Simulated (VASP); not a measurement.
# LaPd3 (Pm-3m) in VASP: single point with PBEsol

Aim: the single point of LaPd3 with PBEsol.

All numbers are computed with VASP 6.6.1; they aren't measurements. Logs are shortened: lines on timing, memory, paths and dates and some standing lists are left out, and cuts for length are marked.

## (1) The cell of the first run

Symmetry: Pm-3m, No. 221, cubic system. Conventional cell: a = 4.228 Å, b = 4.228 Å, c = 4.228 Å, α = 90.00°, β = 90.00°, γ = 90.00°. La (site symmetry m-3m) has 12 Pd at 2.99 Å within 3.9 Å. Within 3.9 Å of Pd (site symmetry 4/mmm) lie 4 La at 2.99 Å and 8 Pd at 2.99 Å.

## (2) Single point, PBEsol

File INCAR:

```
SYSTEM = LaPd3
PREC     = Accurate       ! precision mode
ENCUT    = 500            ! plane-wave cutoff, eV
EDIFF    = 1E-6           ! SCF threshold, eV
ISMEAR   = 1              ! smearing method
SIGMA    = 0.25           ! smearing width, eV
LREAL    = .False.        ! projectors in reciprocal space
LASPH    = .True.         ! aspherical terms in the spheres
NELM     = 200            ! most SCF steps
ALGO     = Normal         ! electronic algorithm
ISIF     = 2              ! what is computed and relaxed
LWAVE    = .False.        ! write WAVECAR
LCHARG   = .False.        ! write CHGCAR
GGA      = PS             ! functional
NBANDS   = 28             ! bands
GGA_COMPAT= .False.      
LMAXMIX  = 6              ! l up to which the mixer works
```

File KPOINTS:

```
Automatic mesh
0
Gamma
  6 6 6
  0 0 0
```

File POSCAR:

```
LaPd3
1.0
    4.2280000000      0.0000000000      0.0000000000
    0.0000000000      4.2280000000      0.0000000000
    0.0000000000      0.0000000000      4.2280000000
La Pd
1 3
Direct
    0.0000000000      0.0000000000      0.0000000000
    0.0000000000      0.5000000000      0.5000000000
    0.5000000000      0.0000000000      0.5000000000
    0.5000000000      0.5000000000      0.0000000000
```

Potentials or basis: VASP PAW PBE potentials, release 64 (La, Pd).

Command:

```
cat potpaw_PBE.64/La/POTCAR potpaw_PBE.64/Pd/POTCAR > POTCAR
mpirun -np 1 vasp_std > vasp.out
```

OUTCAR:

```text
SYSTEM = LaPd3
   PREC = Accurate
   ENCUT = 500
   EDIFF = 1E-6
   ISMEAR = 1
   LREAL = .False.
   LASPH = .True.
   NELM = 200
   ISIF = 2
   GGA = PS

 ion  position               nearest neighbor table
   1  0.000  0.000  0.000-   2 2.99   3 2.99   4 2.99   2 2.99   3 2.99   2 2.99   4 2.99   2 2.99
                             3 2.99   4 2.99   3 2.99   4 2.99
   2  0.000  0.500  0.500-   1 2.99   3 2.99   4 2.99   1 2.99   4 2.99   1 2.99   3 2.99   1 2.99
                             3 2.99   4 2.99   4 2.99   3 2.99
   3  0.500  0.000  0.500-   1 2.99   2 2.99   4 2.99   1 2.99   4 2.99   2 2.99   4 2.99   4 2.99
                             1 2.99   2 2.99   1 2.99   2 2.99
   4  0.500  0.500  0.000-   1 2.99   2 2.99   3 2.99   2 2.99   3 2.99   1 2.99   3 2.99   3 2.99
                             1 2.99   2 2.99   2 2.99   1 2.99

  LATTYP: Found a simple cubic cell.
 ALAT       =     4.2280000000

  Lattice vectors:

 A1 = (   4.2280000000,   0.0000000000,   0.0000000000)
 A2 = (   0.0000000000,   4.2280000000,   0.0000000000)
 A3 = (   0.0000000000,   0.0000000000,   4.2280000000)

Analysis of symmetry for initial positions (statically):
=====================================================================
 Subroutine PRICEL returns:
 Original cell was already a primitive cell.

 Routine SETGRP: Setting up the symmetry group for a
 simple cubic supercell.

 Subroutine GETGRP returns: Found 48 space group operations
 (whereof 48 operations were pure point group operations)
 out of a pool of 48 trial point group operations.

The static configuration has the point symmetry O_h .

Analysis of symmetry for dynamics (positions and initial velocities):
=====================================================================
 Subroutine PRICEL returns:
 Original cell was already a primitive cell.

 Routine SETGRP: Setting up the symmetry group for a
 simple cubic supercell.

 Subroutine GETGRP returns: Found 48 space group operations
 (whereof 48 operations were pure point group operations)
 out of a pool of 48 trial point group operations.

The dynamic configuration has the point symmetry O_h .

 Subroutine INISYM returns: Found 48 space group operations
 (whereof 48 operations are pure point group operations),
 and found     1 'primitive' translations

----------------------------------------------------------------------------------------

                                     Primitive cell

  volume of cell :      75.5797

  direct lattice vectors                    reciprocal lattice vectors
     4.228000000  0.000000000  0.000000000     0.236518448  0.000000000  0.000000000
     0.000000000  4.228000000  0.000000000     0.000000000  0.236518448  0.000000000
     0.000000000  0.000000000  4.228000000     0.000000000  0.000000000  0.236518448

  length of vectors
     4.228000000  4.228000000  4.228000000     0.236518448  0.236518448  0.236518448

  position of ions in fractional coordinates (direct lattice)
     0.000000000  0.000000000  0.000000000
     0.000000000  0.500000000  0.500000000
     0.500000000  0.000000000  0.500000000
     0.500000000  0.500000000  0.000000000

  ion indices of the primitive-cell ions
   primitive index   ion index
                 1           1
                 2           2
                 3           3
                 4           4

----------------------------------------------------------------------------------------

 KPOINTS: Automatic mesh

Automatic generation of k-mesh.
 Grid dimensions read from file:
 generate k-points for:    6    6    6

 Generating k-lattice:

  Cartesian coordinates                     Fractional coordinates (reciprocal lattice)
     0.039419741  0.000000000  0.000000000     0.166666667  0.000000000  0.000000000
     0.000000000  0.039419741  0.000000000     0.000000000  0.166666667  0.000000000
     0.000000000  0.000000000  0.039419741     0.000000000  0.000000000  0.166666667

  Length of vectors
     0.039419741  0.039419741  0.039419741

  Shift w.r.t. Gamma in fractional coordinates (k-lattice)
     0.000000000  0.000000000  0.000000000

 Subroutine IBZKPT returns following result:
 ===========================================

 Found     20 irreducible k-points:

 Following reciprocal coordinates:
            Coordinates               Weight
  0.000000  0.000000  0.000000      1.000000
  0.166667  0.000000  0.000000      6.000000
  0.333333  0.000000  0.000000      6.000000
  0.500000  0.000000  0.000000      3.000000
  0.166667  0.166667  0.000000     12.000000
  0.333333  0.166667  0.000000     24.000000
[... 12 lines left out ...]
  0.500000  0.500000  0.333333      6.000000
  0.500000  0.500000  0.500000      1.000000
   k-points           NKPTS =     20   k-points in BZ     NKDIM =     20   number of bands    NBANDS=     28
   number of dos      NEDOS =    301   number of ions     NIONS =      4
   total plane-waves  NPLWV =  32768
   dimension x,y,z NGX =    32 NGY =   32 NGZ =   32
   dimension x,y,z NGXF=    64 NGYF=   64 NGZF=   64
   ions per type =               1   3
   NGX,Y,Z   is equivalent  to a cutoff of  12.58, 12.58, 12.58 a.u.
   NGXF,Y,Z  is equivalent  to a cutoff of  25.16, 25.16, 25.16 a.u.
 SYSTEM =  LaPd3
   PREC   = accura    normal or accurate (medium, high low for compatibility)
   ISTART =      0    job   : 0-new  1-cont  2-samecut
   ICHARG =      2    charge: 1-file 2-atom 10-const
   ISPIN  =      1    spin polarized calculation?
   LNONCOLLINEAR =      F non collinear calculations
   LSORBIT =      F    spin-orbit coupling
   LASPH  =      T    aspherical Exc in radial PAW
   ENCUT  =  500.0 eV  36.75 Ry    6.06 a.u.   7.71  7.71  7.71*2*pi/ulx,y,z
   NELM   =    200;   NELMIN=  2; NELMDL= -5     # of ELM steps
   EDIFF  = 0.1E-05   stopping-criterion for ELM
   LREAL  =      F    real-space projection
   EDIFFG = 0.1E-04   stopping-criterion for IOM
   NSW    =      0    number of steps for IOM
   IBRION =     -1    ionic relax: 0-MD 1-quasi-New 2-CG
   NFREE  =      0    steps in history (QN), initial steepest desc. (CG)
   ISIF   =      2    stress and relaxation
   ISYM   =      2    0-nonsym 1-usesym 2-fastsym
   POTIM  = 0.5000    time-step for ionic-motion
   TEBEG  =    0.0;   TEEND  =   0.0 temperature during run
   PSTRESS=    0.0 pullay stress
   NELECT =      41.0000    total number of electrons
   NUPDOWN=      -1.0000    fix difference up-down
   EMIN   =  10.00;   EMAX   =-10.00  energy-range for DOS
   EFERMI =   0.00;   METHOD = LEGACY
   ISMEAR =     1;   SIGMA  =   0.25  broadening in eV -4-tet -1-fermi 0-gaus
   EFERMI_NEDOS =   21; number of points for ismear=-14 and -15
   IALGO  =     38    algorithm
   IMIX   =      4    mixing-type and parameters
     AMIX     =   0.40;   BMIX     =  1.00
     AMIX_MAG =   1.60;   BMIX_MAG =  1.00
  volume/ion in A,a.u.               =      18.89       127.51
  Fermi-wavevector in a.u.,A,eV,Ry     =   1.335164  2.523093 24.254585  1.782662
  Thomas-Fermi vector in A             =   2.463889
   LORBIT       =      0    0 simple, 1 ext, 2 COOP (PROOUT), +10 PAW based schemes
   GGA     = PS    functional components
   LHFCALC =     F    Hartree Fock is set to
   AEXX    =    0.0000 exact exchange contribution
   IVDW    =     0    specifies the selected vdW correction
   LEPSILON=     F    determine dielectric tensor
   LRPA    =     F    only Hartree local field effects (RPA)
 non-spin polarized calculation
 Methfessel and Paxton  Order N= 1 SIGMA  =   0.25
  energy-cutoff  :      500.00
  volume of cell :       75.58
 maximum number of plane-waves:      1936
 NGX is ok and might be reduce to    32
   NGX = 15   NGY = 15   NGZ = 15

 number of electron      40.9999991 magnetization

 Free energy of the ion-electron system (eV)
  ---------------------------------------------------
  ext. energy  EPLUGINS =         0.00000000
  ---------------------------------------------------
  free energy    TOTEN  =       -26.24171833 eV

  energy without entropy =      -26.22516779  energy(sigma->0) =      -26.23620148

 E-fermi :   9.1492     XC(G=0): -12.1523

 val. band max:        9.1026002253   @ k =   0.3333   0.1667   0.0000
 cond. band min:       9.2029174876   @ k =   0.3333   0.1667   0.1667
 fundamental gap:      0.1003172623
 Fermi energy:         9.1491851544

 k-point     1 :       0.0000    0.0000    0.0000
  band No.  band energies     occupation
      1     -22.3911      2.00000
      2      -6.1576      2.00000
      3      -6.1576      2.00000
      4      -6.1576      2.00000
      5       3.7233      2.00000
      6       4.5279      2.00000
[... 20 lines left out ...]
     27      12.4643     -0.00000
     28      12.4946     -0.00000

 k-point     2 :       0.1667    0.0000    0.0000
  band No.  band energies     occupation
      1     -22.3842      2.00000
      2      -6.2822      2.00000
      3      -6.1691      2.00000
      4      -6.1691      2.00000
      5       4.0659      2.00000
      6       4.7274      2.00000
[... 20 lines left out ...]
     27      12.4501     -0.00000
     28      12.5672     -0.00000

 k-point     3 :       0.3333    0.0000    0.0000
  band No.  band energies     occupation
      1     -22.3704      2.00000
      2      -6.5166      2.00000
      3      -6.1921      2.00000
      4      -6.1921      2.00000
      5       4.8799      2.00000
      6       5.2369      2.00000
[... 20 lines left out ...]
     27      12.4457     -0.00000
     28      12.6501     -0.00000

 k-point     4 :       0.5000    0.0000    0.0000
  band No.  band energies     occupation
      1     -22.3634      2.00000
      2      -6.6274      2.00000
      3      -6.2035      2.00000
      4      -6.2035      2.00000
      5       5.4767      2.00000
      6       5.6120      2.00000
[... 454 lines left out ...]
     27      12.5467     -0.00000
     28      12.5804     -0.00000

 k-point    19 :       0.5000    0.5000    0.3333
  band No.  band energies     occupation
      1     -22.3405      2.00000
      2      -6.4324      2.00000
      3      -6.4324      2.00000
      4      -6.3624      2.00000
      5       4.9137      2.00000
      6       4.9879      2.00000
[... 20 lines left out ...]
     27      12.5462     -0.00000
     28      12.5647     -0.00000

 k-point    20 :       0.5000    0.5000    0.5000
  band No.  band energies     occupation
      1     -22.3387      2.00000
      2      -6.4027      2.00000
      3      -6.4027      2.00000
      4      -6.4027      2.00000
      5       4.7477      2.00000
      6       4.7477      2.00000
[... 20 lines left out ...]
     27      12.5458     -0.00000
     28      12.5458     -0.00000

------------------------ aborting loop because EDIFF is reached ----------------------------------------

  FORCE on cell =-STRESS in cart. coord.  units (eV):
  Direction    XX          YY          ZZ          XY          YZ          ZX
  --------------------------------------------------------------------------------------
  -------------------------------------------------------------------------------------
  Total       -2.8488245     -2.8488245     -2.8488245     -0.0000000     -0.0000000      0.0000000
  in kB      -60.3908779    -60.3908779    -60.3908779     -0.0000000     -0.0000000      0.0000000
  external PRESSURE =     -60.3908779 kB  Pullay stress =       0.0000000 kB

 VOLUME and BASIS-vectors are now :
 -----------------------------------------------------------------------------
  energy-cutoff  :      500.00
  volume of cell :       75.58
      direct lattice vectors                 reciprocal lattice vectors
     4.228000000  0.000000000  0.000000000     0.236518448  0.000000000  0.000000000
     0.000000000  4.228000000  0.000000000     0.000000000  0.236518448  0.000000000
     0.000000000  0.000000000  4.228000000     0.000000000  0.000000000  0.236518448

 POSITION                                       TOTAL-FORCE (eV/Angst)
 -----------------------------------------------------------------------------------
      0.00000      0.00000      0.00000         0.000000      0.000000      0.000000
      0.00000      2.11400      2.11400         0.000000      0.000000      0.000000
      2.11400      0.00000      2.11400         0.000000      0.000000      0.000000
      2.11400      2.11400      0.00000         0.000000      0.000000      0.000000
 -----------------------------------------------------------------------------------
    total drift:                                0.000000     -0.000000     -0.000000

  FREE ENERGIE OF THE ION-ELECTRON SYSTEM (eV)
  ---------------------------------------------------
  free  energy   TOTEN  =       -26.2417183292 eV

  energy  without entropy=      -26.2251677945  energy(sigma->0) =      -26.23620148
```

Wall time 53 s (1 thread of Intel Xeon 8481C, shared host); peak memory 0.2 GiB.

What came out:

```yaml
Free_energy: -26.2417 eV
Pressure: -6.0 GPa
Band_gap_on_the_k_mesh: zero (an odd number of electrons rules out a gap without spin polarisation)
```

Caveat: the cell stands under tension; the PAW data sets were made with another functional, which shifts forces and pressure a little; spin-orbit coupling is left out, which moves the levels of the heavy elements.

The gap in the log of VASP goes by the Fermi energy; the results here count the filled bands.